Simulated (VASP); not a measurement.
# Mg2TeS (R3m) in VASP: notebook

Runs on Mg2TeS. Level: r2SCAN. Tasks: single point.

Program: VASP 6.6.1. These are calculated values, not measurements. Logs are shortened: lines on timing, memory, paths and dates and some standing lists are left out, and cuts for length are marked.

**1. The cell of the first run**

The structure is trigonal, space group R3m (No. 160). Conventional cell: a = 4.282 Å, b = 4.282 Å, c = 21.087 Å, α = 90.00°, β = 90.00°, γ = 120.00°. Within 3.4 Å of Mg (site symmetry 3m) lie 3 S at 2.56 Å and 1 Te at 2.79 Å. Within 3.2 Å of Mg (site symmetry 3m) lie 1 S at 2.45 Å and 3 Te at 2.72 Å. Te (site symmetry 3m) has 4 Mg at 2.72 to 2.79 Å within 3.6 Å. S (site symmetry 3m) has 4 Mg at 2.45 to 2.56 Å within 3.2 Å.

**2. Single point, r2SCAN**

POSCAR

```
Mg2TeS
1.0
    2.1411372340      1.2361861192      7.0289810078
   -2.1411372340      1.2361861192      7.0289810078
    0.0000000000     -2.4723722383      7.0289810078
Mg Te S
2 1 1
Direct
    0.9908802767      0.9908802767      0.9908802767
    0.5100665891      0.5100665891      0.5100665891
    0.1230131568      0.1230131568      0.1230131568
    0.6260371981      0.6260371981      0.6260371981
```

INCAR.step1

```
SYSTEM = Mg2TeS
PREC = Accurate
ENCUT = 660
ISMEAR = -1
SIGMA = 0.1
LREAL = .False.
LASPH = .True.
NELM = 120
NBANDS = 16
GGA = PE
ALGO = Normal
EDIFF = 1E-5
LWAVE = .True.
LCHARG = .False.
GGA_COMPAT = .False.
```

INCAR.step2

```
SYSTEM = Mg2TeS
PREC = Accurate
ENCUT = 660
EDIFF = 1E-6
ISMEAR = -1
SIGMA = 0.1
LREAL = .False.
LASPH = .True.
NELM = 120
ALGO = Normal
ISIF = 2
LWAVE = .False.
LCHARG = .False.
METAGGA = R2SCAN
LMIXTAU = .True.
NBANDS = 16
ISTART = 1
GGA_COMPAT = .False.
```

KPOINTS

```
regular mesh
0
Gamma
  4 4 4
  0 0 0
```

Potentials or basis: VASP PAW PBE potentials, release 64 (Mg, Te, S).

On the command line:

```sh
> cat potpaw_PBE.64/Mg/POTCAR potpaw_PBE.64/Te/POTCAR potpaw_PBE.64/S/POTCAR > POTCAR
> cp INCAR.step1 INCAR
> mpirun -np 1 vasp_std > vasp.out
> cp INCAR.step2 INCAR
> mpirun -np 1 vasp_std > vasp.out
```

OUTCAR:

```text
SYSTEM = Mg2TeS
   PREC = Accurate
   ENCUT = 660
   EDIFF = 1E-6
   ISMEAR = -1
   LREAL = .False.
   LASPH = .True.
   NELM = 120
   ISIF = 2
   METAGGA = R2SCAN
   ISTART = 1

 ion  position               nearest neighbor table
   1  0.991  0.991  0.991-   4 2.56   4 2.56   4 2.56   3 2.79
   2  0.510  0.510  0.510-   4 2.45   3 2.72   3 2.72   3 2.72
   3  0.123  0.123  0.123-   2 2.72   2 2.72   2 2.72   1 2.79
   4  0.626  0.626  0.626-   2 2.45   1 2.56   1 2.56   1 2.56

  LATTYP: Found a trigonal (rhomboedric) cell.
 ALAT       =     7.4511206395
 COS(alpha) =     0.8348510513

  Lattice vectors:

 A1 = (   2.1411372340,   1.2361861192,   7.0289810078)
 A2 = (  -2.1411372340,   1.2361861192,   7.0289810078)
 A3 = (   0.0000000000,  -2.4723722383,   7.0289810078)

Analysis of symmetry for initial positions (statically):
=====================================================================
 Subroutine PRICEL returns:
 Original cell was already a primitive cell.

 Routine SETGRP: Setting up the symmetry group for a
 trigonal (rhombohedral) supercell.

 Subroutine GETGRP returns: Found  6 space group operations
 (whereof  6 operations were pure point group operations)
 out of a pool of 12 trial point group operations.

The static configuration has the point symmetry C_3v.

Analysis of symmetry for dynamics (positions and initial velocities):
=====================================================================
 Subroutine PRICEL returns:
 Original cell was already a primitive cell.

 Routine SETGRP: Setting up the symmetry group for a
 trigonal (rhombohedral) supercell.

 Subroutine GETGRP returns: Found  6 space group operations
 (whereof  6 operations were pure point group operations)
 out of a pool of 12 trial point group operations.

The dynamic configuration has the point symmetry C_3v.

 Subroutine INISYM returns: Found  6 space group operations
 (whereof  6 operations are pure point group operations),
 and found     1 'primitive' translations

----------------------------------------------------------------------------------------

                                     Primitive cell

  volume of cell :     111.6277

  direct lattice vectors                    reciprocal lattice vectors
     2.141137234  1.236186119  7.028981008     0.233520763  0.134823280  0.047422711
    -2.141137234  1.236186119  7.028981008    -0.233520763  0.134823280  0.047422711
     0.000000000 -2.472372238  7.028981008     0.000000000 -0.269646559  0.047422711

  length of vectors
     7.451120639  7.451120639  7.451120620     0.273784910  0.273784910  0.273784916

  position of ions in fractional coordinates (direct lattice)
     0.990880277  0.990880277  0.990880277
     0.510066589  0.510066589  0.510066589
     0.123013157  0.123013157  0.123013157
     0.626037198  0.626037198  0.626037198

  ion indices of the primitive-cell ions
   primitive index   ion index
                 1           1
                 2           2
                 3           3
                 4           4

----------------------------------------------------------------------------------------

 KPOINTS: regular mesh

Automatic generation of k-mesh.
 Grid dimensions read from file:
 generate k-points for:    4    4    4

 Generating k-lattice:

  Cartesian coordinates                     Fractional coordinates (reciprocal lattice)
     0.058380191  0.033705820  0.011855678     0.250000000 -0.000000000  0.000000000
    -0.058380191  0.033705820  0.011855678    -0.000000000  0.250000000  0.000000000
     0.000000000 -0.067411640  0.011855678     0.000000000  0.000000000  0.250000000

  Length of vectors
     0.068446227  0.068446227  0.068446229

  Shift w.r.t. Gamma in fractional coordinates (k-lattice)
     0.000000000  0.000000000  0.000000000

 Subroutine IBZKPT returns following result:
 ===========================================

 Found     13 irreducible k-points:

 Following reciprocal coordinates:
            Coordinates               Weight
  0.000000  0.000000  0.000000      1.000000
  0.250000  0.000000  0.000000      6.000000
  0.500000  0.000000  0.000000      3.000000
  0.250000  0.250000  0.000000      6.000000
  0.500000  0.250000  0.000000     12.000000
 -0.250000  0.250000  0.000000      6.000000
  0.500000  0.500000  0.000000      3.000000
  0.250000  0.250000  0.250000      2.000000
  0.500000  0.250000  0.250000      6.000000
 -0.250000  0.250000  0.250000      6.000000
  0.500000  0.500000  0.250000      6.000000
 -0.250000  0.500000  0.250000      6.000000
  0.500000  0.500000  0.500000      1.000000
   k-points           NKPTS =     13   k-points in BZ     NKDIM =     13   number of bands    NBANDS=     16
   number of dos      NEDOS =    301   number of ions     NIONS =      4
   total plane-waves  NPLWV = 262144
   dimension x,y,z NGX =    64 NGY =   64 NGZ =   64
   dimension x,y,z NGXF=   128 NGYF=  128 NGZF=  128
   ions per type =               2   1   1
   NGX,Y,Z   is equivalent  to a cutoff of  14.28, 14.28, 14.28 a.u.
   NGXF,Y,Z  is equivalent  to a cutoff of  28.56, 28.56, 28.56 a.u.
 SYSTEM =  Mg2TeS
   PREC   = accura    normal or accurate (medium, high low for compatibility)
   ISTART =      1    job   : 0-new  1-cont  2-samecut
   ICHARG =      0    charge: 1-file 2-atom 10-const
   ISPIN  =      1    spin polarized calculation?
   LNONCOLLINEAR =      F non collinear calculations
   LSORBIT =      F    spin-orbit coupling
   LASPH  =      T    aspherical Exc in radial PAW
   ENCUT  =  660.0 eV  48.51 Ry    6.96 a.u.  15.61 15.61 15.61*2*pi/ulx,y,z
   NELM   =    120;   NELMIN=  2; NELMDL=  0     # of ELM steps
   EDIFF  = 0.1E-05   stopping-criterion for ELM
   LREAL  =      F    real-space projection
   EDIFFG = 0.1E-04   stopping-criterion for IOM
   NSW    =      0    number of steps for IOM
   IBRION =     -1    ionic relax: 0-MD 1-quasi-New 2-CG
   NFREE  =      0    steps in history (QN), initial steepest desc. (CG)
   ISIF   =      2    stress and relaxation
   ISYM   =      2    0-nonsym 1-usesym 2-fastsym
   POTIM  = 0.5000    time-step for ionic-motion
   TEBEG  =    0.0;   TEEND  =   0.0 temperature during run
   PSTRESS=    0.0 pullay stress
   NELECT =      16.0000    total number of electrons
   NUPDOWN=      -1.0000    fix difference up-down
   EMIN   =  10.00;   EMAX   =-10.00  energy-range for DOS
   EFERMI =   0.00;   METHOD = LEGACY
   ISMEAR =    -1;   SIGMA  =   0.10  broadening in eV -4-tet -1-fermi 0-gaus
   EFERMI_NEDOS =   21; number of points for ismear=-14 and -15
   IALGO  =     38    algorithm
   IMIX   =      4    mixing-type and parameters
     AMIX     =   0.40;   BMIX     =  1.00
     AMIX_MAG =   1.60;   BMIX_MAG =  1.00
  volume/ion in A,a.u.               =      27.91       188.33
  Fermi-wavevector in a.u.,A,eV,Ry     =   0.856757  1.619035  9.987112  0.734032
  Thomas-Fermi vector in A             =   1.973707
   LORBIT       =      0    0 simple, 1 ext, 2 COOP (PROOUT), +10 PAW based schemes
   METAGGA = R2SCAN    functional components
   LHFCALC =     F    Hartree Fock is set to
   AEXX    =    0.0000 exact exchange contribution
   IVDW    =     0    specifies the selected vdW correction
   LEPSILON=     F    determine dielectric tensor
   LRPA    =     F    only Hartree local field effects (RPA)
 non-spin polarized calculation
  energy-cutoff  :      660.00
  volume of cell :      111.63
 maximum number of plane-waves:      4309
 NGX is ok and might be reduce to    64
   NGX = 31   NGY = 31   NGZ = 31

 number of electron      16.0000000 magnetization

 Free energy of the ion-electron system (eV)
  ---------------------------------------------------
  ext. energy  EPLUGINS =         0.00000000
  ---------------------------------------------------
  free energy    TOTEN  =       -46.82064309 eV

  energy without entropy =      -46.82063750  energy(sigma->0) =      -46.82064030

 E-fermi :   3.3697     XC(G=0):  -8.4802

 val. band max:        2.2284296521   @ k =   0.0000   0.0000   0.0000
 cond. band min:       4.3188593745   @ k =   0.0000   0.0000   0.0000
 fundamental gap:      2.0904297224
 Fermi energy:         3.3697407691

 k-point     1 :       0.0000    0.0000    0.0000
  band No.  band energies     occupation
      1     -10.5444      2.00000
      2      -8.4301      2.00000
      3      -1.9362      2.00000
      4       0.2171      2.00000
      5       0.2171      2.00000
      6       1.2309      2.00000
[... 8 lines left out ...]
     15       8.5792      0.00000
     16       9.8718      0.00000

 k-point     2 :       0.2500    0.0000    0.0000
  band No.  band energies     occupation
      1     -10.3830      2.00000
      2      -8.1616      2.00000
      3      -1.4888      2.00000
      4      -0.8769      2.00000
      5      -0.0017      2.00000
      6       0.2822      2.00000
[... 8 lines left out ...]
     15       9.7878      0.00000
     16       9.9340      0.00000

 k-point     3 :       0.5000    0.0000    0.0000
  band No.  band energies     occupation
      1     -10.2088      2.00000
      2      -7.8411      2.00000
      3      -1.7282      2.00000
      4      -1.1553      2.00000
      5      -0.4664      2.00000
      6      -0.1953      2.00000
[... 8 lines left out ...]
     15       9.8398      0.00000
     16      10.1404      0.00000

 k-point     4 :       0.2500    0.2500    0.0000
  band No.  band energies     occupation
      1     -10.3806      2.00000
      2      -8.1669      2.00000
      3      -1.5086      2.00000
      4      -0.8998      2.00000
      5      -0.0270      2.00000
      6       0.2732      2.00000
[... 8 lines left out ...]
     15       9.9631      0.00000
     16      10.0166      0.00000

 k-point     5 :       0.5000    0.2500    0.0000
  band No.  band energies     occupation
      1     -10.2108      2.00000
      2      -7.8381      2.00000
      3      -1.6073      2.00000
      4      -1.1441      2.00000
      5      -0.7467      2.00000
      6      -0.0366      2.00000
[... 8 lines left out ...]
     15      10.0622      0.00000
     16      10.5705      0.00000

 k-point     6 :      -0.2500    0.2500    0.0000
  band No.  band energies     occupation
      1     -10.2129      2.00000
      2      -7.8344      2.00000
      3      -1.4824      2.00000
      4      -1.0548      2.00000
      5      -0.6930      2.00000
      6      -0.4260      2.00000
[... 8 lines left out ...]
     15       9.5118      0.00000
     16       9.6045      0.00000

 k-point     7 :       0.5000    0.5000    0.0000
  band No.  band energies     occupation
      1     -10.2099      2.00000
      2      -7.8256      2.00000
      3      -2.0200      2.00000
      4      -1.5526      2.00000
      5      -0.2514      2.00000
      6       0.0766      2.00000
[... 8 lines left out ...]
     15      11.9993      0.00000
     16      12.6355      0.00000

 k-point     8 :       0.2500    0.2500    0.2500
  band No.  band energies     occupation
      1     -10.5299      2.00000
      2      -8.4717      2.00000
      3      -1.5907      2.00000
      4       0.2218      2.00000
      5       0.2218      2.00000
      6       0.5373      2.00000
[... 8 lines left out ...]
     15       8.7640      0.00000
     16       9.9130      0.00000

 k-point     9 :       0.5000    0.2500    0.2500
  band No.  band energies     occupation
      1     -10.3710      2.00000
      2      -8.1956      2.00000
      3      -1.3175      2.00000
      4      -0.7738      2.00000
      5      -0.0013      2.00000
      6       0.1387      2.00000
[... 8 lines left out ...]
     15      10.0780      0.00000
     16      10.1495      0.00000

 k-point    10 :      -0.2500    0.2500    0.2500
  band No.  band energies     occupation
      1     -10.2094      2.00000
      2      -7.8334      2.00000
      3      -1.8930      2.00000
      4      -1.3847      2.00000
      5      -0.2242      2.00000
      6      -0.1857      2.00000
[... 8 lines left out ...]
     15      11.1055      0.00000
     16      11.6245      0.00000

 k-point    11 :       0.5000    0.5000    0.2500
  band No.  band energies     occupation
      1     -10.3686      2.00000
      2      -8.2010      2.00000
      3      -1.2832      2.00000
      4      -0.9421      2.00000
      5      -0.0266      2.00000
      6       0.4046      2.00000
[... 8 lines left out ...]
     15      10.0977      0.00000
     16      10.1331      0.00000

 k-point    12 :      -0.2500    0.5000    0.2500
  band No.  band energies     occupation
      1     -10.2087      2.00000
      2      -7.8419      2.00000
      3      -1.7048      2.00000
      4      -1.2637      2.00000
      5      -0.6170      2.00000
      6       0.2595      2.00000
[... 8 lines left out ...]
     15      10.1299      0.00000
     16      10.1419      0.00000

 k-point    13 :       0.5000    0.5000    0.5000
  band No.  band energies     occupation
      1     -10.5150      2.00000
      2      -8.5131      2.00000
      3      -0.8209      2.00000
      4      -0.4865      2.00000
      5       0.2265      2.00000
      6       0.2265      2.00000
[... 8 lines left out ...]
     15       8.9568      0.00000
     16       9.7970      0.00000

------------------------ aborting loop because EDIFF is reached ----------------------------------------

  FORCE on cell =-STRESS in cart. coord.  units (eV):
  Direction    XX          YY          ZZ          XY          YZ          ZX
  --------------------------------------------------------------------------------------
  -------------------------------------------------------------------------------------
  Total       -0.1004019     -0.1004019     -0.0953347      0.0000000     -0.0000000      0.0000000
  in kB       -1.4410553     -1.4410552     -1.3683268      0.0000000     -0.0000000      0.0000000
  external PRESSURE =      -1.4168124 kB  Pullay stress =       0.0000000 kB

 VOLUME and BASIS-vectors are now :
 -----------------------------------------------------------------------------
  energy-cutoff  :      660.00
  volume of cell :      111.63
      direct lattice vectors                 reciprocal lattice vectors
     2.141137234  1.236186119  7.028981008     0.233520763  0.134823280  0.047422711
    -2.141137234  1.236186119  7.028981008    -0.233520763  0.134823280  0.047422711
     0.000000000 -2.472372238  7.028981008     0.000000000 -0.269646559  0.047422711

 POSITION                                       TOTAL-FORCE (eV/Angst)
 -----------------------------------------------------------------------------------
      0.00000      0.00000     20.89464         0.000000     -0.000000     -0.018276
      0.00000      0.00000     10.75575         0.000000      0.000000      0.012779
      0.00000      0.00000      2.59397         0.000000     -0.000000     -0.010463
      0.00000      0.00000     13.20121         0.000000      0.000000      0.015959
 -----------------------------------------------------------------------------------
    total drift:                                0.000000     -0.000001      0.002257

  FREE ENERGIE OF THE ION-ELECTRON SYSTEM (eV)
  ---------------------------------------------------
  free  energy   TOTEN  =       -46.8206430854 eV

  energy  without entropy=      -46.8206375046  energy(sigma->0) =      -46.82064030
```

Wall time 3.6 min (1 thread of Intel Xeon 8481C, shared host); peak memory 0.65 GiB.

Results:

```
Free energy            : -46.8206 eV
Pressure               : -0.1 GPa
Largest force          : 0.018 eV/Å
Band gap on the k mesh : 2.09 eV
```

Forces in eV/Å, atoms in the order of the input:
```
Mg   0.000  0.000 -0.018
Mg   0.000  0.000  0.013
Te   0.000  0.000 -0.010
S    0.000  0.000  0.016
```

Caveat: the k points lie up to 0.43 Å⁻¹ apart; the PAW data sets were made with another functional, which shifts forces and pressure a little; spin-orbit coupling is left out, which moves the levels of the heavy elements.

(Part 1 of 2 ends here.)
